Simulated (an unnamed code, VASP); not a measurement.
## AlP: VASP beside the unnamed code

Aim: how closely do two programs agree when they are given the same cell, functional and k mesh? The cell is taken from a series of runs on this material, whose earlier steps may have relaxed, scaled, displaced or heated it; both programs get it as it stands.

Method: plane waves, with VASP 6.6.1 beside it; PBE, in the unnamed code.

## (1) The starting structure

It takes space group F-43m (No. 216, cubic). The conventional cell has a = 5.489 Å, b = 5.489 Å, c = 5.489 Å, α = 90.00°, β = 90.00°, γ = 90.00°. Nearest to Al lie 4 P at 2.38 Å. Nearest to P lie 4 Al at 2.38 Å. Farther neighbours are not listed.

## (2) the unnamed code: zone-centre phonons, PBE

The unnamed code runs on its PAW soft_1 files.

Second derivatives magnify differences that forces hide, and they need a tight electronic threshold.

input.yaml reads:

```yaml
crystal:
  lattice:
    - [0.0, 2.744369182, 2.744369182]
    - [2.744369182, 0.0, 2.744369182]
    - [2.744369182, 2.744369182, 0.0]
  atoms:
    - { symbol: Al, position: [0.0, 0.0, 0.0] }
    - { symbol: P, position: [0.75, 0.75, 0.75] }
kpoints:
  mp_grid: { grid: [12, 12, 12] }
hamiltonian:
  xc: pbe
  pseudopotentials: { kind: paw, paw: { folder: soft_1 } }
scf:
  occupations: { method: fixed }
output:
  eigenvalues: true
phonons:
  method: dfpt
  dielectric: true
  rigid_motions: translations
```

The run is started by

```
$ dft run input.yaml --threads 4 --pin off --max-ram 10240MiB --backend cpu --events-out ev --progress --plain --runs-dir out
```

Numbers of over 12 decimals in the logs are rounded to 6 here.

What it wrote:

```text
Engine: dft, x86_64-unknown-linux-gnu
Pseudopotentials: kind: paw
Pseudopotential: Al, paw, valence charge 3, recommended cutoff 420 eV (normal), soft_1/Al.paw
Pseudopotential: P, paw, valence charge 5, recommended cutoff 420 eV (normal), soft_1/P.paw
Functional definition: PBE
  parameter kappa = 0.804
  parameter beta = 0.066725
  exchange = pbe_x(kappa = kappa, mu = beta*pi^2/3)
  correlation = pbe_c(beta = beta)
Crystal: 2 atoms, lattice volume = 41.339 Å³
Basis set: ecut = 420 eV, 869 PW (Γ), exchange–correlation on 54×54×54 points (8 copies of the dense FFT grid, shifted against one another)
Bands: 8, of which v1, the nominal top of the filled ones, is band 4 counted from 1 (3 counted from 0)
Symmetry: 24 space group operations
k-points: 280 of 1728 (irreducible under 4 space group operations, time reversal used)
Non-local potential: Al, projectors of the file, l = 0: 2, l = 1: 2, l = 2: 1
Non-local potential: P, projectors of the file, l = 0: 2, l = 1: 2, l = 2: 1
PAW form: soft (Blöchl's): semilocal exchange-correlation on the pseudo side does not see the compensation charge
PAW one-centre angular grid: Al, 110 points (default); XC on 64 Gauss nodes
PAW one-centre angular grid: P, 110 points (default); XC on 64 Gauss nodes
Initial density: superposition of atomic densities (chi_scale 0.1, normalization cell, long waves kept (reshape's long-wave potential 0.00 eV rms))
Initial wavefunctions: pseudopotential atomic-orbital guess
Functional: x = pbe(κ = 0.804, μ = 0.219515), c = pbe(β = 0.066725)
SCF iter   1: F=—  HF=-1294.714148 eV  |F-HF|=—  |Δ(HF+E_count)|=         —  Δρ=4.40e-2  dr2=1.05e0  ethr=3.10e-3  ⟨swp⟩=5.3  Hψ=16566  notcnv=0  defer=529
preconditioner: auto → none  [insulator: Δε(μ)=2.174 eV  Ē_g=10.143 eV  n_scr=8 (ndim 8)  ℏωp=16.3 eV  f_vac=0.000  ε∞_Penn≈3.6]
SCF iter   2: F=—  HF=-1294.459956 eV  |F-HF|=—  |Δ(HF+E_count)|=   2.54e-1  Δρ=1.87e-2  dr2=1.02e-1  ethr=3.10e-3  ⟨swp⟩=3.3  Hψ=6386  notcnv=0  defer=523
SCF iter   3: F=—  HF=-1294.445928 eV  |F-HF|=—  |Δ(HF+E_count)|=   1.40e-2  Δρ=6.36e-3  dr2=1.35e-2  ethr=1.27e-3  ⟨swp⟩=1.8  Hψ=2618  notcnv=0  defer=524
SCF iter   4: F=—  HF=-1294.444704 eV  |F-HF|=—  |Δ(HF+E_count)|=   1.22e-3  Δρ=4.82e-4  dr2=8.41e-5  ethr=1.69e-4  ⟨swp⟩=3.0  Hψ=3512  notcnv=0  defer=544
SCF iter   5: F=—  HF=-1294.444748 eV  |F-HF|=—  |Δ(HF+E_count)|=   4.37e-5  Δρ=6.63e-5  dr2=1.33e-6  ethr=1.05e-6  ⟨swp⟩=2.0  Hψ=3830  notcnv=0  defer=531
SCF iter   6: F=—  HF=-1294.444749 eV  |F-HF|=—  |Δ(HF+E_count)|=   9.96e-7  Δρ=1.30e-5  dr2=5.33e-8  ethr=1.66e-8  ⟨swp⟩=2.2  Hψ=3283  notcnv=0  defer=316
SCF iter   7: F=—  HF=-1294.444749 eV  |F-HF|=—  |Δ(HF+E_count)|=   1.62e-8  Δρ=9.13e-7  dr2=5.04e-10  ethr=6.66e-10  ⟨swp⟩=2.4  Hψ=3269  notcnv=0  defer=318
SCF iter   8: F=-1294.444749 eV  HF=-1294.444749 eV  |F-HF|=6.82e-13  |Δ(HF+E_count)|=  9.21e-11  Δρ=1.58e-7  dr2=6.35e-12  ethr=1.25e-12  ⟨swp⟩=10.4  Hψ=19106  notcnv=0
SCF 1 converged in 8 iterations: F = -1294.444749 eV  dr2 = 6.35e-12
  greatest PAW one-centre occupation: 0.773 electrons in one spin orbital (limit 2), on the P atom at site 1 (counted from 0), in its partial waves of l = 0
NSCF: frozen V_eff on 1 k-points
DFPT response loops at Γ: preconditioner auto → none (the input reference at scf.mixing.eps_inf says where Resta's filter doesn't serve); β = 0.50; Broyden in place of MSR1
── the response to a field inside a basis, on 12×12×12 k-points: an SCF that follows is theirs, and a resumed run solves both again ──
Bands: 5, of which v1, the nominal top of the filled ones, is band 4 counted from 1 (3 counted from 0)
k-points: 182 of 1728 (irreducible under 6 space group operations, time reversal used)
Initial density: handed on by an earlier stage of this run
Initial wavefunctions: pseudopotential atomic-orbital guess (no wavefunctions were taken with the density)
Eigensolver: Dense (182 Hₖ)
SCF iter   1: F=—  HF=-1294.444230 eV  |F-HF|=—  |Δ(HF+E_count)|=         —  Δρ=2.19e-5  dr2=4.64e-8  ethr=1.00e-1
preconditioner: auto → none  [insulator: Δε(μ)=1.705 eV  Ē_g=7.767 eV  n_scr=8 (ndim 8)  ℏωp=16.3 eV  f_vac=0.000  ε∞_Penn≈5.4]
SCF iter   2: F=-1294.444231 eV  HF=-1294.444231 eV  |F-HF|=1.03e-7  |Δ(HF+E_count)|=   2.98e-7  Δρ=1.12e-5  dr2=1.21e-8  ethr=5.80e-10
SCF 1 converged in 2 iterations: F = -1294.444231 eV  dr2 = 1.21e-8
DFPT response loops at Γ: mixed as the last ones told, above
SCF converged after 8 iterations
Free energy (F): -1294.444749 eV
Harris-Foulkes:  -1294.444749 eV  (|F-HF|=6.82e-13)
Internal energy: -1294.444749 eV  (E = F + TS)
E sigma→0 (E₀):  -1294.444749 eV
Fermi energy:    4.881636 eV
--- Per-component energies (eV) ---
  E_band       = 3.839076
  E_kinetic    = 91.719504
  E_local      = -79.544288  (includes V_loc(G=0)·N_el)
  E_nonlocal   = 42.502502
  E_hartree    = 25.368111
  E_xc         = -110.748470
  E_vxc        = -90.331775  (∫ρ·V_xc dr)
  E_paw        = -1027.702341  (= ΣΔE_a)
  E_vpaw       = -11.243086  (= ΣTr[D̂ρ^β])
  E_aug_tail   = -0.000002  (compensation charges beyond the density's cutoff)
  E_ewald      = -236.039764
  E_smearing   = -0.000000  (= −TS)
  E_closure    = 0.000000  (closes the sum)
  Σ components = -1294.444749   (vs F -1294.444749, Δ=0.00e0)
--- Band table (eV; the first three rows and the last of 280) ---
  k-point 0: bands = ["-6.5266", "4.8816", "4.8816", "4.8816", "8.0558", "9.4234", "9.4234", "9.4234"]
  k-point 1: bands = ["-6.4509", "4.2525", "4.8128", "4.8128", "8.4139", "9.5580", "9.5593", "9.5593"]
  k-point 2: bands = ["-6.2294", "3.0250", "4.6437", "4.6437", "8.4372", "9.8505", "9.8505", "10.4605"]
  k-point 279: bands = ["-4.1953", "0.0090", "1.7739", "2.1265", "9.1993", "10.7448", "11.0091", "11.2080"]
--- Phonons (Γ-DFPT): 2 representative perturbations + reference, on 280 of 1728 k-points (Σ response iterations 6) ---
  k mesh reduced under 4 symmetry operations, with k and −k counted as one. Each operation leaves every solved perturbation unchanged. A smaller set is not considered because the run solves the response to a homogeneous field
  ASR residual: 2.034e-5 → 0.000e0 eV/Å²; symmetrization residual: 5.894e-7 eV/Å²
  ASR residual per site (eV/Å²): 1.23e-5 2.03e-5
  Γ frequencies (cm⁻¹): 0.00 0.00 0.00 431.66 431.66 431.66
  ε∞ (high-frequency dielectric tensor):
        8.101914    -0.000000    -0.000000
       -0.000000     8.101914     0.000000
       -0.000000     0.000000     8.101914
  ε⁰ (static dielectric tensor: ions relaxed, cell fixed):
       10.321608    -0.000000    -0.000000
       -0.000000    10.321608     0.000000
       -0.000000     0.000000    10.321608
  ε⁰ − ε∞ (ionic part):
        2.219695    -0.000000     0.000000
       -0.000000     2.219695    -0.000000
        0.000000    -0.000000     2.219695
  softest optical mode at Γ: 431.66 cm⁻¹; the repairs (sum rule, projections) moved no ω² at Γ by more than (0.46 cm⁻¹)²
  Born effective charges Z* (e; rows j = field, columns β = displacement):
    site 0:
         2.23842   -0.00000   -0.00000
        -0.00000    2.23842    0.00000
         0.00000    0.00000    2.23842
    site 1:
        -2.23842    0.00000    0.00000
         0.00000   -2.23842   -0.00000
        -0.00000   -0.00000   -2.23842
  Z* charge neutrality: 2.671e-5 e pre-enforcement
  solved inside a basis spanned on kpoints, on 12×12×12 k-points, its susceptibility summed on 16×16×16: ε∞ is read to err by 2.2e-2, Z* by 7.2e-3 e (field_mesh: kpoints solves on kpoints); Z* is corrected for what the basis lacks
  optical modes at Γ without the LO–TO term, one row a degenerate level:
      ω (cm⁻¹)  modes    IR ((D/Å)²/amu)
        431.66      3            24.0491
  optical modes at Γ + LO–TO along q̂ = [1.0000, 0.0000, 0.0000]:
      ω (cm⁻¹)  modes    IR ((D/Å)²/amu)
        431.66      2            16.0327
        487.22      1             8.0164
  optical modes at Γ + LO–TO along q̂ = [0.0000, 1.0000, 0.0000]:
      ω (cm⁻¹)  modes    IR ((D/Å)²/amu)
        431.66      2            16.0327
        487.22      1             8.0164
  optical modes at Γ + LO–TO along q̂ = [0.0000, 0.0000, 1.0000]:
      ω (cm⁻¹)  modes    IR ((D/Å)²/amu)
        431.66      2            16.0327
        487.22      1             8.0164
```

Run time: 13 s. Hardware: 4 threads of AMD EPYC 7B13 (Zen 3), shared host; peak memory 0.65 GiB.

In the SCF lines HF is the Harris–Foulkes energy and dr2 the Hartree energy of the density residual, in eV; the loop may stop once dr2 is under the threshold and the program's other checks hold. Hψ counts applications of the Hamiltonian.

(Continued in part 2 of 2.)

[Lines on the potential files, build, host, timing and source positions are cut from VASP's logs without a mark.]

[Logs are printed without paths, hosts, clocks, repeated set-up lines and the standing remarks that a program may print on its own settings, such as how far it seeks lower states.]

[Hosts, paths, dates, database ids (printed as entryN), source tags and the programs' standing remarks are cut or masked in the printed files.]

[VASP runs that did not converge can be left out without a line of their own.]
